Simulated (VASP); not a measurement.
Set up this calculation in VASP 6.6.1, as the native input.

```
Task                   : single point
Functional             : r2SCAN
Potentials or basis    : VASP PAW PBE potentials, release 64 (Sc_sv, Hg)
Cutoff                 : 520 eV
k mesh                 : 12 × 12 × 12
Occupations            : gaussian, width 0.1 eV
Spin                   : no spin polarisation
Dipole correction      : no
Further INCAR settings : ALGO = Normal; EDIFF = 1e-07; NBANDS = 18
```

Crystal: ScHg.

```
CELL_PARAMETERS angstrom
3.49866 0.00000 0.00000
0.00000 3.49866 0.00000
0.00000 0.00000 3.49866
ATOMIC_POSITIONS crystal
Sc 0.50000 0.50000 0.50000
Hg 0.00000 0.00000 0.00000
```

The input as run:

POSCAR

```
ScHg
1.0
    3.4986616793      0.0000000000      0.0000000000
    0.0000000000      3.4986616793      0.0000000000
    0.0000000000      0.0000000000      3.4986616793
Sc Hg
1 1
Direct
    0.5000000000      0.5000000000      0.5000000000
    0.0000000000      0.0000000000      0.0000000000
```

INCAR.step1

```
SYSTEM = ScHg
PREC = Accurate ; ENCUT = 520
ISMEAR = 0 ; SIGMA = 0.1
LREAL = .False. ; LASPH = .True.
NELM = 100 ; NBANDS = 18
GGA = PE ; ALGO = Normal
EDIFF = 1E-4 ; LWAVE = .True.
LCHARG = .False.
```

INCAR.step2

```
SYSTEM = ScHg
PREC = Accurate ; ENCUT = 520
EDIFF = 1E-7 ; ISMEAR = 0
SIGMA = 0.1 ; LREAL = .False.
LASPH = .True. ; NELM = 100
ALGO = Normal ; ISIF = 2
LWAVE = .False. ; LCHARG = .True.
METAGGA = R2SCAN ; LMIXTAU = .True.
LELF = .True. ; LVHAR = .True.
NBANDS = 18 ; ISTART = 1
```

KPOINTS

```
regular mesh
0
Gamma
  12 12 12
  0 0 0
```

Potentials or basis: VASP PAW PBE potentials, release 64 (Sc_sv, Hg).

Run with:

```console
$ cat potpaw_PBE.64/Sc_sv/POTCAR potpaw_PBE.64/Hg/POTCAR > POTCAR
$ cp INCAR.step1 INCAR
$ mpirun -np 1 vasp_std > vasp.out
$ cp INCAR.step2 INCAR
$ mpirun -np 1 vasp_std > vasp.out
```

It gave:

```json
{"Pressure": "0.3 GPa", "Band gap on the k mesh": "none (metal or under the smearing width)"}
```

Caveat: the PAW data sets were made with another functional, which shifts forces and pressure a little.

It took 2.5 min on 1 thread of Intel(R) Xeon(R) Platinum 8488C (Sapphire Rapids) (shared host), peak memory 0.22 GiB.
